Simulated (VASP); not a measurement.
# KPt (P-6m2) in VASP: notebook, part 2 of 2

VASP 6.6.1.

## Step 3: Relaxation of cell and atoms, r2SCAN

This run uses another cell than the first one, of 20.84 Å³/atom, 1.039 times its volume.

Contents of POSCAR:

```
KPt
1.0
    3.0008500000      0.0000000000      0.0000000000
   -1.5004200000      2.5988100000      0.0000000000
    0.0000000000      0.0000000000      5.3455800000
K Pt
1 1
Direct
    0.3333333333      0.6666666667      0.5000000000
    0.0000000000      0.0000000000      0.0000000000
```

Contents of INCAR.step1:

```
SYSTEM = KPt
PREC = Accurate
ENCUT = 600
ISMEAR = -1
SIGMA = 0.05
LREAL = .FALSE.
LASPH = .TRUE.
NELM = 80
GGA = PE
ALGO = Normal
EDIFF = 1E-4
LWAVE = .TRUE.
LCHARG = .FALSE.
```

Contents of INCAR.step2:

```
SYSTEM = KPt
PREC = Accurate
ENCUT = 600
EDIFF = 1E-7
ISMEAR = -1
SIGMA = 0.05
LREAL = .FALSE.
LASPH = .TRUE.
NELM = 80
ALGO = Normal
ISIF = 3
LWAVE = .FALSE.
LCHARG = .FALSE.
METAGGA = R2SCAN
LMIXTAU = .TRUE.
IBRION = 2
NSW = 80
EDIFFG = -0.02
ISTART = 1
```

Contents of KPOINTS:

```
regular mesh
0
G
  9 9 4
  0 0 0
```

Potentials or basis: VASP PAW PBE potentials, release 64 (K_sv, Pt).

The run is started by

```console
> cat potpaw_PBE.64/K_sv/POTCAR potpaw_PBE.64/Pt/POTCAR > POTCAR
> cp INCAR.step1 INCAR
> mpirun -np 1 vasp_std > vasp.out
> cp INCAR.step2 INCAR
> mpirun -np 1 vasp_std > vasp.out
```

OUTCAR:

```text
SYSTEM = KPt
   PREC = Accurate
   ENCUT = 600
   EDIFF = 1E-7
   ISMEAR = -1
   LREAL = .FALSE.
   LASPH = .TRUE.
   NELM = 80
   ISIF = 3
   METAGGA = R2SCAN
   IBRION = 2
   NSW = 80
   EDIFFG = -0.02
   ISTART = 1

 ion  position               nearest neighbor table
   1  0.333  0.667  0.500-   2 3.19   2 3.19   2 3.19   2 3.19   2 3.19   2 3.19
   2  0.000  0.000  0.000-   1 3.19   1 3.19   1 3.19   1 3.19   1 3.19   1 3.19

  LATTYP: Found a hexagonal cell.
 ALAT       =     3.0008500000
 C/A-ratio  =     1.7813552827

  Lattice vectors:

 A1 = (   3.0008500000,   0.0000000000,   0.0000000000)
 A2 = (  -1.5004200000,   2.5988100000,   0.0000000000)
 A3 = (   0.0000000000,   0.0000000000,   5.3455800000)

Analysis of symmetry for initial positions (statically):
=====================================================================
 Subroutine PRICEL returns:
 Original cell was already a primitive cell.

 Routine SETGRP: Setting up the symmetry group for a
 hexagonal supercell.

 Subroutine GETGRP returns: Found 12 space group operations
 (whereof 12 operations were pure point group operations)
 out of a pool of 24 trial point group operations.

The static configuration has the point symmetry D_3h.

Analysis of symmetry for dynamics (positions and initial velocities):
=====================================================================
 Subroutine PRICEL returns:
 Original cell was already a primitive cell.

 Routine SETGRP: Setting up the symmetry group for a
 hexagonal supercell.

 Subroutine GETGRP returns: Found 12 space group operations
 (whereof 12 operations were pure point group operations)
 out of a pool of 24 trial point group operations.

The dynamic configuration has the point symmetry D_3h.

[... 135 lines left out ...]
   NGX = 11   NGY = 11   NGZ = 21

--------------------------------------- Ionic step        1  -------------------------------------------

 number of electron      19.0000008 magnetization

 Free energy of the ion-electron system (eV)
  ---------------------------------------------------
  ext. energy  EPLUGINS =         0.00000000
  ---------------------------------------------------
  free energy    TOTEN  =       -57.11389456 eV

  energy without entropy =      -57.10733798  energy(sigma->0) =      -57.11061627

------------------------ aborting loop because EDIFF is reached ----------------------------------------

  FORCE on cell =-STRESS in cart. coord.  units (eV):
  Direction    XX          YY          ZZ          XY          YZ          ZX
  --------------------------------------------------------------------------------------
  -------------------------------------------------------------------------------------
  Total       -0.5554293     -0.5554283     -0.4165544     -0.0000011     -0.0000000      0.0000000
  in kB      -21.3464545    -21.3464162    -16.0091636     -0.0000411     -0.0000000      0.0000000
  external PRESSURE =     -19.5673448 kB  Pullay stress =       0.0000000 kB
[... 131 lines left out ...]
--------------------------------------- Ionic step        5  -------------------------------------------

 number of electron      19.0000004 magnetization

 Free energy of the ion-electron system (eV)
  ---------------------------------------------------
  ext. energy  EPLUGINS =         0.00000000
  ---------------------------------------------------
  free energy    TOTEN  =       -57.12306722 eV

  energy without entropy =      -57.11508224  energy(sigma->0) =      -57.11907473

 E-fermi :   5.9090     XC(G=0): -11.4761

 val. band max:        5.8871005743   @ k =   0.4444   0.0000   0.2500
 cond. band min:       5.9453481890   @ k =   0.0000   0.0000   0.2500
 fundamental gap:      0.0582476147
 Fermi energy:         5.9089513572

 k-point     1 :       0.0000    0.0000    0.0000
  band No.  band energies     occupation
      1     -28.3263      2.00000
      2     -10.7599      2.00000
      3      -9.8040      2.00000
      4      -9.8040      2.00000
      5      -1.1174      2.00000
      6       2.2224      2.00000
      7       3.2579      2.00000
      8       3.2579      2.00000
      9       4.6838      2.00000
     10       4.6838      2.00000
     11       7.5249      0.00000
     12       7.9757      0.00000
     13      11.6223      0.00000
[... 354 lines left out ...]
  band No.  band energies     occupation
      1     -27.7110      2.00000
      2     -11.5384      2.00000
      3     -11.5191      2.00000
      4     -10.1625      2.00000
      5       2.6905      2.00000
      6       2.8511      2.00000
      7       2.9840      2.00000
      8       3.1109      2.00000
      9       3.3402      2.00000
     10       8.5312      0.00000
     11       9.5186      0.00000
     12       9.5280      0.00000
     13      10.8482      0.00000

 [... further k-points ...]

------------------------ aborting loop because EDIFF is reached ----------------------------------------

  FORCE on cell =-STRESS in cart. coord.  units (eV):
  Direction    XX          YY          ZZ          XY          YZ          ZX
  --------------------------------------------------------------------------------------
  -------------------------------------------------------------------------------------
  Total        0.0023892      0.0023892      0.0042693      0.0000000     -0.0000000      0.0000000
  in kB        0.0949560      0.0949558      0.1696799      0.0000002     -0.0000000      0.0000000
  external PRESSURE =       0.1198639 kB  Pullay stress =       0.0000000 kB
[... 17 lines left out ...]
  FREE ENERGIE OF THE ION-ELECTRON SYSTEM (eV)
  ---------------------------------------------------
  free  energy   TOTEN  =       -57.1230672217 eV

  energy  without entropy=      -57.1150822375  energy(sigma->0) =      -57.11907473

 reached required accuracy - stopping structural energy minimisation
```

OUTCAR.step1:

```text
SYSTEM = KPt
   PREC = Accurate
   ENCUT = 600
   ISMEAR = -1
   LREAL = .FALSE.
   LASPH = .TRUE.
[... 606 lines left out ...]
      0.00000      1.73254      2.67279         0.000000      0.000000      0.000000
      0.00000      0.00000      0.00000        -0.000000     -0.000000      0.000000
 -----------------------------------------------------------------------------------
    total drift:                               -0.000001     -0.000000     -0.000000

  FREE ENERGIE OF THE ION-ELECTRON SYSTEM (eV)
  ---------------------------------------------------
  free  energy   TOTEN  =        -6.5950866252 eV

  energy  without entropy=       -6.5877570176  energy(sigma->0) =       -6.59142182
```

OSZICAR.step1:

```text
N       E                     dE             d eps       ncg     rms          rms(c)
DAV:   1     0.132917052265E+03    0.13292E+03   -0.10023E+04   944   0.148E+03
DAV:   2    -0.273848182213E+00   -0.13319E+03   -0.12605E+03  1041   0.359E+02
DAV:   3    -0.683627495003E+01   -0.65624E+01   -0.63642E+01  1717   0.658E+01
DAV:   4    -0.696981328736E+01   -0.13354E+00   -0.13347E+00  1095   0.700E+00
DAV:   5    -0.697321161776E+01   -0.33983E-02   -0.33982E-02  1425   0.101E+00    0.899E+00
DAV:   6    -0.668809350728E+01    0.28512E+00   -0.11509E+00   946   0.736E+00    0.425E+00
DAV:   7    -0.661382455933E+01    0.74269E-01   -0.18106E-01  1051   0.293E+00    0.336E+00
DAV:   8    -0.659596102062E+01    0.17864E-01   -0.10105E-01  1139   0.251E+00    0.715E-01
DAV:   9    -0.659518543622E+01    0.77558E-03   -0.62742E-03  1136   0.841E-01    0.138E-01
DAV:  10    -0.659508662524E+01    0.98811E-04   -0.46083E-04  1103   0.153E-01
   1 F= -.65950866E+01 E0= -.65914218E+01  d E =-.732961E-02
```

It took 2.3 min on 1 thread of Intel Xeon 6975P-C (Granite Rapids), shared host; peak memory 0.2 GiB.

Results:

| Property | Result |
| --- | --- |
| Free energy | -57.1231 eV |
| Relaxed volume | 20.16 Å³/atom |
| Relaxed cell | a = 2.958 Å, b = 2.958 Å, c = 5.322 Å, α = 90.00°, β = 90.00°, γ = 120.00° |
| Space group after relaxing (to 0.05 Å) | P-6m2 (No. 187) |
| Energy gained by relaxing | 4.6 meV/atom |
| Ionic steps | 5 |
| Pressure after relaxing | 0.0 GPa |

The path:
```csv
step,energy change (eV),largest force (eV/Å),pressure (GPa),volume (Å³)
1,0.0000,0.0000,-1.96,41.69
2,-0.0085,0.0000,0.34,40.17
3,-0.0087,0.0000,0.05,40.34
4,-0.0091,0.0000,0.02,40.32
5,-0.0092,0.0000,0.01,40.31
```

Final structure:
```yaml
crystal:
  lattice:
    - [2.95759, 0.00000, 0.00000]
    - [-1.47879, 2.56135, 0.00000]
    - [0.00000, 0.00000, 5.32151]
  atoms:
    - { symbol: K, position: [0.33333, 0.66667, 0.50000] }
    - { symbol: Pt, position: [0.00000, 0.00000, 0.00000] }
```

Caveat: the PAW data sets were made with another functional, which shifts forces and pressure a little; spin-orbit coupling is left out, which moves the levels of the heavy elements.
